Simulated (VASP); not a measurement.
# MoRh (P-6m2) in VASP: a series of runs, part 2 of 2

VASP 6.6.1. The steps go on from the part before.

**3. Relaxation of cell and atoms, r2SCAN**

This run uses another cell than the first one, of 15.01 Å³/atom.

Input file POSCAR:

```
MoRh
1.0
    2.7954330000      0.0000000000      0.0000000000
   -1.3977160000      2.4209160000      0.0000000000
    0.0000000000      0.0000000000      4.4373670000
Mo Rh
1 1
Direct
    0.0000000000      0.0000000000      0.5000000000
    0.3333333333      0.6666666667      0.0000000000
```

Input file INCAR.step1:

```
SYSTEM = MoRh
PREC = Accurate
ENCUT = 600
ISMEAR = 1
SIGMA = 0.1
LREAL = .False.
LASPH = .True.
NELM = 100
GGA = PE
ALGO = Normal
EDIFF = 1E-4
LWAVE = .True.
LCHARG = .False.
```

Input file INCAR.step2:

```
SYSTEM = MoRh
PREC = Accurate
ENCUT = 600
EDIFF = 1E-6
ISMEAR = 1
SIGMA = 0.1
LREAL = .False.
LASPH = .True.
NELM = 100
ALGO = Normal
ISIF = 3
LWAVE = .False.
LCHARG = .False.
METAGGA = R2SCAN
LMIXTAU = .True.
IBRION = 2
NSW = 80
EDIFFG = -0.02
ISTART = 1
```

Input file KPOINTS:

```
regular mesh
0
Gamma
  7 7 4
  0 0 0
```

Potentials or basis: VASP PAW PBE potentials, release 64 (Mo_sv, Rh_pv).

Started as:

```
$ cat potpaw_PBE.64/Mo_sv/POTCAR potpaw_PBE.64/Rh_pv/POTCAR > POTCAR
$ cp INCAR.step1 INCAR
$ mpirun -np 1 vasp_std > vasp.out
$ cp INCAR.step2 INCAR
$ mpirun -np 1 vasp_std > vasp.out
```

OUTCAR:

```text
SYSTEM = MoRh
   PREC = Accurate
   ENCUT = 600
   EDIFF = 1E-6
   ISMEAR = 1
   LREAL = .False.
   LASPH = .True.
   NELM = 100
   ISIF = 3
   METAGGA = R2SCAN
   IBRION = 2
   NSW = 80
   EDIFFG = -0.02
   ISTART = 1

 ion  position               nearest neighbor table
   1  0.000  0.000  0.500-   2 2.74   2 2.74   2 2.74   2 2.74   2 2.74   2 2.74
   2  0.333  0.667  0.000-   1 2.74   1 2.74   1 2.74   1 2.74   1 2.74   1 2.74

  LATTYP: Found a hexagonal cell.
 ALAT       =     2.7954330000
 C/A-ratio  =     1.5873630311

  Lattice vectors:

 A1 = (   2.7954330000,   0.0000000000,   0.0000000000)
 A2 = (  -1.3977160000,   2.4209160000,   0.0000000000)
 A3 = (   0.0000000000,   0.0000000000,   4.4373670000)

Analysis of symmetry for initial positions (statically):
=====================================================================
 Subroutine PRICEL returns:
 Original cell was already a primitive cell.

 Routine SETGRP: Setting up the symmetry group for a
 hexagonal supercell.

 Subroutine GETGRP returns: Found 12 space group operations
 (whereof 12 operations were pure point group operations)
 out of a pool of 24 trial point group operations.

The static configuration has the point symmetry D_3h.

Analysis of symmetry for dynamics (positions and initial velocities):
=====================================================================
 Subroutine PRICEL returns:
 Original cell was already a primitive cell.

 Routine SETGRP: Setting up the symmetry group for a
 hexagonal supercell.

 Subroutine GETGRP returns: Found 12 space group operations
 (whereof 12 operations were pure point group operations)
 out of a pool of 24 trial point group operations.

The dynamic configuration has the point symmetry D_3h.

 Subroutine INISYM returns: Found 12 space group operations
 (whereof 12 operations are pure point group operations),
 and found     1 'primitive' translations

----------------------------------------------------------------------------------------

                                     Primitive cell

  volume of cell :      30.0299

  direct lattice vectors                    reciprocal lattice vectors
     2.795433000  0.000000000  0.000000000     0.357726334  0.206533321  0.000000000
    -1.397716000  2.420916000  0.000000000     0.000000000  0.413066790  0.000000000
     0.000000000  0.000000000  4.437367000     0.000000000  0.000000000  0.225358867

  length of vectors
     2.795433000  2.795432756  4.437367000     0.413066754  0.413066790  0.225358867

  position of ions in fractional coordinates (direct lattice)
     0.000000000  0.000000000  0.500000000
     0.333333333  0.666666667  0.000000000

  ion indices of the primitive-cell ions
   primitive index   ion index
                 1           1
                 2           2

----------------------------------------------------------------------------------------

 KPOINTS: regular mesh

Automatic generation of k-mesh.
 Grid dimensions read from file:
 generate k-points for:    7    7    4

 Generating k-lattice:

  Cartesian coordinates                     Fractional coordinates (reciprocal lattice)
     0.051103762  0.029504760  0.000000000     0.142857143  0.000000000  0.000000000
     0.000000000  0.059009541  0.000000000     0.000000000  0.142857143  0.000000000
     0.000000000  0.000000000  0.056339717     0.000000000  0.000000000  0.250000000

  Length of vectors
     0.059009536  0.059009541  0.056339717

  Shift w.r.t. Gamma in fractional coordinates (k-lattice)
     0.000000000  0.000000000  0.000000000

 Subroutine IBZKPT returns following result:
 ===========================================

 Found     24 irreducible k-points:

 Following reciprocal coordinates:
            Coordinates               Weight
  0.000000  0.000000  0.000000      1.000000
  0.142857  0.000000  0.000000      6.000000
  0.285714  0.000000  0.000000      6.000000
  0.428571  0.000000  0.000000      6.000000
  0.142857  0.142857  0.000000      6.000000
  0.285714  0.142857  0.000000     12.000000
[... 16 lines left out ...]
  0.428571  0.142857  0.500000      6.000000
  0.285714  0.285714  0.500000      6.000000
   k-points           NKPTS =     24   k-points in BZ     NKDIM =     24   number of bands    NBANDS=     18
   number of dos      NEDOS =    301   number of ions     NIONS =      2
   total plane-waves  NPLWV =  20736
   dimension x,y,z NGX =    24 NGY =   24 NGZ =   36
   dimension x,y,z NGXF=    48 NGYF=   48 NGZF=   72
   ions per type =               1   1
   NGX,Y,Z   is equivalent  to a cutoff of  14.27, 14.27, 13.49 a.u.
   NGXF,Y,Z  is equivalent  to a cutoff of  28.55, 28.55, 26.97 a.u.
 SYSTEM =  MoRh
   PREC   = accura    normal or accurate (medium, high low for compatibility)
   ISTART =      1    job   : 0-new  1-cont  2-samecut
   ICHARG =      0    charge: 1-file 2-atom 10-const
   ISPIN  =      1    spin polarized calculation?
   LNONCOLLINEAR =      F non collinear calculations
   LSORBIT =      F    spin-orbit coupling
   LASPH  =      T    aspherical Exc in radial PAW
   ENCUT  =  600.0 eV  44.10 Ry    6.64 a.u.   5.58  5.58  8.86*2*pi/ulx,y,z
   NELM   =    100;   NELMIN=  2; NELMDL=  0     # of ELM steps
   EDIFF  = 0.1E-05   stopping-criterion for ELM
   LREAL  =      F    real-space projection
   EDIFFG = -.2E-01   stopping-criterion for IOM
   NSW    =     80    number of steps for IOM
   IBRION =      2    ionic relax: 0-MD 1-quasi-New 2-CG
   NFREE  =      1    steps in history (QN), initial steepest desc. (CG)
   ISIF   =      3    stress and relaxation
   ISYM   =      2    0-nonsym 1-usesym 2-fastsym
   POTIM  = 0.5000    time-step for ionic-motion
   TEBEG  =    0.0;   TEEND  =   0.0 temperature during run
   PSTRESS=    0.0 pullay stress
   NELECT =      29.0000    total number of electrons
   NUPDOWN=      -1.0000    fix difference up-down
   EMIN   =  10.00;   EMAX   =-10.00  energy-range for DOS
   EFERMI =   0.00;   METHOD = LEGACY
   ISMEAR =     1;   SIGMA  =   0.10  broadening in eV -4-tet -1-fermi 0-gaus
   EFERMI_NEDOS =   21; number of points for ismear=-14 and -15
   IALGO  =     38    algorithm
   IMIX   =      4    mixing-type and parameters
     AMIX     =   0.40;   BMIX     =  1.00
     AMIX_MAG =   1.60;   BMIX_MAG =  1.00
  volume/ion in A,a.u.               =      15.01       101.33
  Fermi-wavevector in a.u.,A,eV,Ry     =   1.618165  3.057888 35.626279  2.618458
  Thomas-Fermi vector in A             =   2.712472
   LORBIT       =      0    0 simple, 1 ext, 2 COOP (PROOUT), +10 PAW based schemes
   METAGGA = R2SCAN    functional components
   LHFCALC =     F    Hartree Fock is set to
   AEXX    =    0.0000 exact exchange contribution
   IVDW    =     0    specifies the selected vdW correction
   LEPSILON=     F    determine dielectric tensor
   LRPA    =     F    only Hartree local field effects (RPA)
 conjugate gradient relaxation of ions
 non-spin polarized calculation
 Methfessel and Paxton  Order N= 1 SIGMA  =   0.10
  energy-cutoff  :      600.00
  volume of cell :       30.03
 maximum number of plane-waves:      1026
 NGX is ok and might be reduce to    24
   NGX = 11   NGY = 11   NGZ = 17

--------------------------------------- Ionic step        1  -------------------------------------------

 number of electron      29.0000001 magnetization

 Free energy of the ion-electron system (eV)
  ---------------------------------------------------
  ext. energy  EPLUGINS =         0.00000000
  ---------------------------------------------------
  free energy    TOTEN  =       -50.36831841 eV

  energy without entropy =      -50.36934204  energy(sigma->0) =      -50.36865962

------------------------ aborting loop because EDIFF is reached ----------------------------------------

  FORCE on cell =-STRESS in cart. coord.  units (eV):
  Direction    XX          YY          ZZ          XY          YZ          ZX
  --------------------------------------------------------------------------------------
  -------------------------------------------------------------------------------------
  Total       -1.6058664     -1.6058665     -0.8009201     -0.0000003      0.0000000     -0.0000000
  in kB      -85.6773149    -85.6773155    -42.7312544     -0.0000177      0.0000000     -0.0000000
  external PRESSURE =     -71.3619616 kB  Pullay stress =       0.0000000 kB
[... 165 lines left out ...]
  energy  without entropy=      -50.3917874496  energy(sigma->0) =      -50.39047564

--------------------------------------- Ionic step        6  -------------------------------------------

 number of electron      29.0000001 magnetization

 Free energy of the ion-electron system (eV)
  ---------------------------------------------------
  ext. energy  EPLUGINS =         0.00000000
  ---------------------------------------------------
  free energy    TOTEN  =       -50.39034237 eV

  energy without entropy =      -50.39210802  energy(sigma->0) =      -50.39093092

 E-fermi :  12.1817     XC(G=0): -14.9512

 val. band max:       12.1324626118   @ k =   0.0000   0.0000   0.2500
 cond. band min:      12.2509730625   @ k =   0.4286   0.0000   0.2500
 fundamental gap:      0.1185104507
 Fermi energy:        12.1816912951

 k-point     1 :       0.0000    0.0000    0.0000
  band No.  band energies     occupation
      1     -50.7417      2.00000
      2     -36.1041      2.00000
      3     -35.7923      2.00000
      4     -35.7923      2.00000
      5     -24.1622      2.00000
      6     -23.3188      2.00000
[... 10 lines left out ...]
     17      13.4396     -0.00000
     18      14.9004      0.00000
[... 510 lines left out ...]
  FREE ENERGIE OF THE ION-ELECTRON SYSTEM (eV)
  ---------------------------------------------------
  free  energy   TOTEN  =       -50.3903423732 eV

  energy  without entropy=      -50.3921080157  energy(sigma->0) =      -50.39093092

 reached required accuracy - stopping structural energy minimisation
```

It took 3.6 min on 1 thread of AMD EPYC 9R45 (Zen 5), shared host; peak memory 0.15 GiB.

What came out:

| Item | Value |
| --- | --- |
| Free energy | -50.3903 eV |
| Relaxed volume | 14.61 Å³/atom |
| Relaxed cell | a = 2.759 Å, b = 2.759 Å, c = 4.432 Å, α = 90.00°, β = 90.00°, γ = 120.00° |
| Space group after relaxing (to 0.1 Å) | P-6m2 (No. 187) |
| Energy gained by relaxing | 11.0 meV/atom |
| Ionic steps | 6 |
| Pressure after relaxing | 0.0 GPa |
| Band gap on the k mesh | zero (an odd number of electrons rules out a gap without spin polarisation) |

The path:
```tsv
step	energy change (eV)	largest force (eV/Å)	pressure (GPa)	volume (Å³)
1	0.0000	0.0000	-7.14	30.03
2	0.1176	0.0000	23.66	27.21
3	-0.0209	0.0000	0.13	29.21
4	-0.0209	0.0000	0.34	29.19
5	-0.0215	0.0000	-0.20	29.23
6	-0.0220	0.0000	-0.02	29.22
```

Final structure:
```yaml
crystal:
  lattice:
    - [2.75884, 0.00000, 0.00000]
    - [-1.37942, 2.38922, 0.00000]
    - [0.00000, 0.00000, 4.43233]
  atoms:
    - { symbol: Mo, position: [0.00000, 0.00000, 0.50000] }
    - { symbol: Rh, position: [0.33333, 0.66667, 0.00000] }
```

Caveat: the k points lie up to 0.38 Å⁻¹ apart in the final cell, too coarse for converged energies and pressures of a metal; the PAW data sets were made with another functional, which shifts forces and pressure a little.
